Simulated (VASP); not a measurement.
# Ca3SbP (Pm-3m) in VASP: single point with PBEsol+D3(BJ)

Aim: the single point of Ca3SbP with PBEsol+D3(BJ).

All numbers are computed with VASP 6.6.1; they aren't measurements. Logs are shortened: lines on timing, memory, paths and dates and some standing lists are left out, and cuts for length are marked.

## 1. The cell of the first run

The structure is cubic, space group Pm-3m (No. 221). The conventional cell has a = 5.382 Å, b = 5.382 Å, c = 5.382 Å, α = 90.00°, β = 90.00°, γ = 90.00°. Within 3.5 Å of Ca (site symmetry 4/mmm) lie 2 P at 2.69 Å. Sb (site symmetry m-3m) has 12 Ca at 3.81 Å and 8 P at 4.66 Å within 5.0 Å. Within 3.5 Å of P (site symmetry m-3m) lie 6 Ca at 2.69 Å.

## 2. Single point, PBEsol+D3(BJ)

The input, INCAR:

```
SYSTEM = Ca3SbP
PREC     = Accurate       ! precision mode
ENCUT    = 520            ! plane-wave cutoff, eV
EDIFF    = 1E-7           ! SCF threshold, eV
ISMEAR   = 0              ! smearing method
SIGMA    = 0.01           ! smearing width, eV
LREAL    = .False.        ! projectors in reciprocal space
LASPH    = .True.         ! aspherical terms in the spheres
NELM     = 100            ! most SCF steps
ALGO     = Normal         ! electronic algorithm
ISIF     = 2              ! what is computed and relaxed
LWAVE    = .False.        ! write WAVECAR
LCHARG   = .False.        ! write CHGCAR
GGA      = PS             ! functional
IVDW     = 12             ! dispersion correction
NBANDS   = 28             ! bands
```

The input, KPOINTS:

```
regular mesh
0
Gamma
  3 3 3
  0 0 0
```

The input, POSCAR:

```
Ca3SbP
1.0
    5.3824437700      0.0000000000      0.0000000000
    0.0000000000      5.3824437700      0.0000000000
    0.0000000000      0.0000000000      5.3824437700
Ca Sb P
3 1 1
Direct
    0.0000000000      0.5000000009      0.5000000009
    0.5000000009      0.0000000000      0.5000000009
    0.5000000009      0.5000000009      0.0000000000
    0.0000000000      0.0000000000      0.0000000000
    0.5000000009      0.5000000009      0.5000000009
```

Potentials or basis: VASP PAW PBE potentials, release 64 (Ca_sv, Sb, P).

Run with:

```bash
$ cat potpaw_PBE.64/Ca_sv/POTCAR potpaw_PBE.64/Sb/POTCAR potpaw_PBE.64/P/POTCAR > POTCAR
$ mpirun -np 1 vasp_std > vasp.out
```

OUTCAR:

```text
SYSTEM = Ca3SbP
   PREC = Accurate
   ENCUT = 520
   EDIFF = 1E-7
   ISMEAR = 0
   LREAL = .False.
   LASPH = .True.
   NELM = 100
   ISIF = 2
   GGA = PS
   IVDW = 12
 IVDW          = 12

 ion  position               nearest neighbor table
   1  0.000  0.500  0.500-   5 2.69   5 2.69
   2  0.500  0.000  0.500-   5 2.69   5 2.69
   3  0.500  0.500  0.000-   5 2.69   5 2.69
   4  0.000  0.000  0.000-
   5  0.500  0.500  0.500-   1 2.69   2 2.69   3 2.69   3 2.69   2 2.69   1 2.69

  LATTYP: Found a simple cubic cell.
 ALAT       =     5.3824437700

  Lattice vectors:

 A1 = (   5.3824437700,   0.0000000000,   0.0000000000)
 A2 = (   0.0000000000,   5.3824437700,   0.0000000000)
 A3 = (   0.0000000000,   0.0000000000,   5.3824437700)

Analysis of symmetry for initial positions (statically):
=====================================================================
 Subroutine PRICEL returns:
 Original cell was already a primitive cell.

 Routine SETGRP: Setting up the symmetry group for a
 simple cubic supercell.

 Subroutine GETGRP returns: Found 48 space group operations
 (whereof 48 operations were pure point group operations)
 out of a pool of 48 trial point group operations.

The static configuration has the point symmetry O_h .

Analysis of symmetry for dynamics (positions and initial velocities):
=====================================================================
 Subroutine PRICEL returns:
 Original cell was already a primitive cell.

 Routine SETGRP: Setting up the symmetry group for a
 simple cubic supercell.

 Subroutine GETGRP returns: Found 48 space group operations
 (whereof 48 operations were pure point group operations)
 out of a pool of 48 trial point group operations.

The dynamic configuration has the point symmetry O_h .

 Subroutine INISYM returns: Found 48 space group operations
 (whereof 48 operations are pure point group operations),
 and found     1 'primitive' translations

----------------------------------------------------------------------------------------

                                     Primitive cell

  volume of cell :     155.9332

  direct lattice vectors                    reciprocal lattice vectors
     5.382443770  0.000000000  0.000000000     0.185789214  0.000000000  0.000000000
     0.000000000  5.382443770  0.000000000     0.000000000  0.185789214  0.000000000
     0.000000000  0.000000000  5.382443770     0.000000000  0.000000000  0.185789214

  length of vectors
     5.382443770  5.382443770  5.382443770     0.185789214  0.185789214  0.185789214

  position of ions in fractional coordinates (direct lattice)
     0.000000000  0.500000001  0.500000001
     0.500000001  0.000000000  0.500000001
     0.500000001  0.500000001  0.000000000
     0.000000000  0.000000000  0.000000000
     0.500000001  0.500000001  0.500000001

  ion indices of the primitive-cell ions
   primitive index   ion index
                 1           1
                 2           2
                 3           3
                 4           4
                 5           5

----------------------------------------------------------------------------------------

 KPOINTS: regular mesh

Automatic generation of k-mesh.
 Grid dimensions read from file:
 generate k-points for:    3    3    3

 Generating k-lattice:

  Cartesian coordinates                     Fractional coordinates (reciprocal lattice)
     0.061929738  0.000000000  0.000000000     0.333333333  0.000000000  0.000000000
     0.000000000  0.061929738  0.000000000     0.000000000  0.333333333  0.000000000
     0.000000000  0.000000000  0.061929738     0.000000000  0.000000000  0.333333333

  Length of vectors
     0.061929738  0.061929738  0.061929738

  Shift w.r.t. Gamma in fractional coordinates (k-lattice)
     0.000000000  0.000000000  0.000000000

 Subroutine IBZKPT returns following result:
 ===========================================

 Found      4 irreducible k-points:

 Following reciprocal coordinates:
            Coordinates               Weight
  0.000000  0.000000  0.000000      1.000000
  0.333333  0.000000  0.000000      6.000000
  0.333333  0.333333  0.000000     12.000000
  0.333333  0.333333  0.333333      8.000000
   k-points           NKPTS =      4   k-points in BZ     NKDIM =      4   number of bands    NBANDS=     28
   number of dos      NEDOS =    301   number of ions     NIONS =      5
   total plane-waves  NPLWV =  64000
   dimension x,y,z NGX =    40 NGY =   40 NGZ =   40
   dimension x,y,z NGXF=    80 NGYF=   80 NGZF=   80
   ions per type =               3   1   1
   NGX,Y,Z   is equivalent  to a cutoff of  12.35, 12.35, 12.35 a.u.
   NGXF,Y,Z  is equivalent  to a cutoff of  24.71, 24.71, 24.71 a.u.
 SYSTEM =  Ca3SbP
   PREC   = accura    normal or accurate (medium, high low for compatibility)
   ISTART =      0    job   : 0-new  1-cont  2-samecut
   ICHARG =      2    charge: 1-file 2-atom 10-const
   ISPIN  =      1    spin polarized calculation?
   LNONCOLLINEAR =      F non collinear calculations
   LSORBIT =      F    spin-orbit coupling
   LASPH  =      T    aspherical Exc in radial PAW
   ENCUT  =  520.0 eV  38.22 Ry    6.18 a.u.  10.01 10.01 10.01*2*pi/ulx,y,z
   NELM   =    100;   NELMIN=  2; NELMDL= -5     # of ELM steps
   EDIFF  = 0.1E-06   stopping-criterion for ELM
   LREAL  =      F    real-space projection
   EDIFFG = 0.1E-05   stopping-criterion for IOM
   NSW    =      0    number of steps for IOM
   IBRION =     -1    ionic relax: 0-MD 1-quasi-New 2-CG
   NFREE  =      0    steps in history (QN), initial steepest desc. (CG)
   ISIF   =      2    stress and relaxation
   ISYM   =      2    0-nonsym 1-usesym 2-fastsym
   POTIM  = 0.5000    time-step for ionic-motion
   TEBEG  =    0.0;   TEEND  =   0.0 temperature during run
   PSTRESS=    0.0 pullay stress
   NELECT =      40.0000    total number of electrons
   NUPDOWN=      -1.0000    fix difference up-down
   EMIN   =  10.00;   EMAX   =-10.00  energy-range for DOS
   EFERMI =   0.00;   METHOD = LEGACY
   ISMEAR =     0;   SIGMA  =   0.01  broadening in eV -4-tet -1-fermi 0-gaus
   EFERMI_NEDOS =   21; number of points for ismear=-14 and -15
   IALGO  =     38    algorithm
   IMIX   =      4    mixing-type and parameters
     AMIX     =   0.40;   BMIX     =  1.00
     AMIX_MAG =   1.60;   BMIX_MAG =  1.00
  volume/ion in A,a.u.               =      31.19       210.46
  Fermi-wavevector in a.u.,A,eV,Ry     =   1.040196  1.965686 14.721619  1.082008
  Thomas-Fermi vector in A             =   2.174761
   LORBIT       =      0    0 simple, 1 ext, 2 COOP (PROOUT), +10 PAW based schemes
   GGA     = PS    functional components
   LHFCALC =     F    Hartree Fock is set to
   AEXX    =    0.0000 exact exchange contribution
   IVDW    =    12    specifies the selected vdW correction
   LEPSILON=     F    determine dielectric tensor
   LRPA    =     F    only Hartree local field effects (RPA)
 non-spin polarized calculation
 Gauss-broadening in eV      SIGMA  =   0.01
  energy-cutoff  :      520.00
  volume of cell :      155.93
 maximum number of plane-waves:      4212
   NGX = 21   NGY = 21   NGZ = 21

 number of electron      39.9999994 magnetization

 Free energy of the ion-electron system (eV)
  ---------------------------------------------------
  ext. energy  EPLUGINS =         0.00000000
  ---------------------------------------------------
  free energy    TOTEN  =       -21.59311104 eV

  energy without entropy =      -21.59311104  energy(sigma->0) =      -21.59311104

 E-fermi :   3.4484     XC(G=0):  -8.6849

 val. band max:        3.3341763705   @ k =   0.0000   0.0000   0.0000
 cond. band min:       3.9120418323   @ k =   0.0000   0.0000   0.0000
 fundamental gap:      0.5778654618
 Fermi energy:         3.4484433557

 k-point     1 :       0.0000    0.0000    0.0000
  band No.  band energies     occupation
      1     -37.6642      2.00000
      2     -37.6413      2.00000
      3     -37.6413      2.00000
      4     -18.8436      2.00000
      5     -18.8436      2.00000
      6     -18.8436      2.00000
[... 20 lines left out ...]
     27       6.8290      0.00000
     28       6.8293      0.00000

 k-point     2 :       0.3333    0.0000    0.0000
  band No.  band energies     occupation
      1     -37.6593      2.00000
      2     -37.6460      2.00000
      3     -37.6413      2.00000
      4     -18.8257      2.00000
      5     -18.8257      2.00000
      6     -18.8186      2.00000
[... 20 lines left out ...]
     27       6.4019      0.00000
     28       6.8487      0.00000

 k-point     3 :       0.3333    0.3333    0.0000
  band No.  band energies     occupation
      1     -37.6553      2.00000
      2     -37.6469      2.00000
      3     -37.6443      2.00000
      4     -18.8420      2.00000
      5     -18.8116      2.00000
      6     -18.8077      2.00000
[... 20 lines left out ...]
     27       6.7215      0.00000
     28       6.8742      0.00000

 k-point     4 :       0.3333    0.3333    0.3333
  band No.  band energies     occupation
      1     -37.6526      2.00000
      2     -37.6468      2.00000
      3     -37.6468      2.00000
      4     -18.8706      2.00000
      5     -18.8326      2.00000
      6     -18.8326      2.00000
[... 20 lines left out ...]
     27       6.5463      0.00000
     28       6.8983      0.00000

------------------------ aborting loop because EDIFF is reached ----------------------------------------

 Edisp (eV)   -1.55983

 E8    (eV) :    -1.0865

  FORCE on cell =-STRESS in cart. coord.  units (eV):
  Direction    XX          YY          ZZ          XY          YZ          ZX
  --------------------------------------------------------------------------------------
  -------------------------------------------------------------------------------------
  Total      -2.81913    -2.81913    -2.81913     0.00000    -0.00000    -0.00000
  in kB     -28.96586   -28.96586   -28.96586     0.00000    -0.00000    -0.00000
  external pressure =      -28.97 kB  Pullay stress =        0.00 kB

 VOLUME and BASIS-vectors are now :
 -----------------------------------------------------------------------------
  energy-cutoff  :      520.00
  volume of cell :      155.93
      direct lattice vectors                 reciprocal lattice vectors
     5.382443770  0.000000000  0.000000000     0.185789214  0.000000000  0.000000000
     0.000000000  5.382443770  0.000000000     0.000000000  0.185789214  0.000000000
     0.000000000  0.000000000  5.382443770     0.000000000  0.000000000  0.185789214

 POSITION                                       TOTAL-FORCE (eV/Angst)
 -----------------------------------------------------------------------------------
      0.00000      2.69122      2.69122         0.000000      0.000000      0.000000
      2.69122      0.00000      2.69122         0.000000      0.000000      0.000000
      2.69122      2.69122      0.00000         0.000000      0.000000      0.000000
      0.00000      0.00000      0.00000         0.000000      0.000000      0.000000
      2.69122      2.69122      2.69122         0.000000      0.000000      0.000000
 -----------------------------------------------------------------------------------
    total drift:                               -0.000010     -0.000010     -0.000010

  FREE ENERGIE OF THE ION-ELECTRON SYSTEM (eV)
  ---------------------------------------------------
  free  energy   TOTEN  =       -23.1529392713 eV

  energy  without entropy=      -23.1529392713  energy(sigma->0) =      -23.15293927
```

Wall time 44 s (1 thread of Intel Xeon 8259CL, shared host); peak memory 0.25 GiB.

What came out:

- Free energy: -23.1529 eV
- Pressure: -2.9 GPa
- Band gap on the k mesh: 0.58 eV
- Dispersion energy per atom: -0.312 eV

Levels at points of the mesh, in eV from the valence-band top:
```tsv
k point	band 16	band 17	band 18	band 19	band 20	band 21	band 22	band 23	band 24	band 25
(0.00, 0.00, 0.00)	-1.84	-1.84	0.00	0.00	0.00	0.58	0.60	0.60	0.98	0.98
```

Caveat: the PAW data sets were made with another functional, which shifts forces and pressure a little; spin-orbit coupling is left out, which moves the levels of the heavy elements.
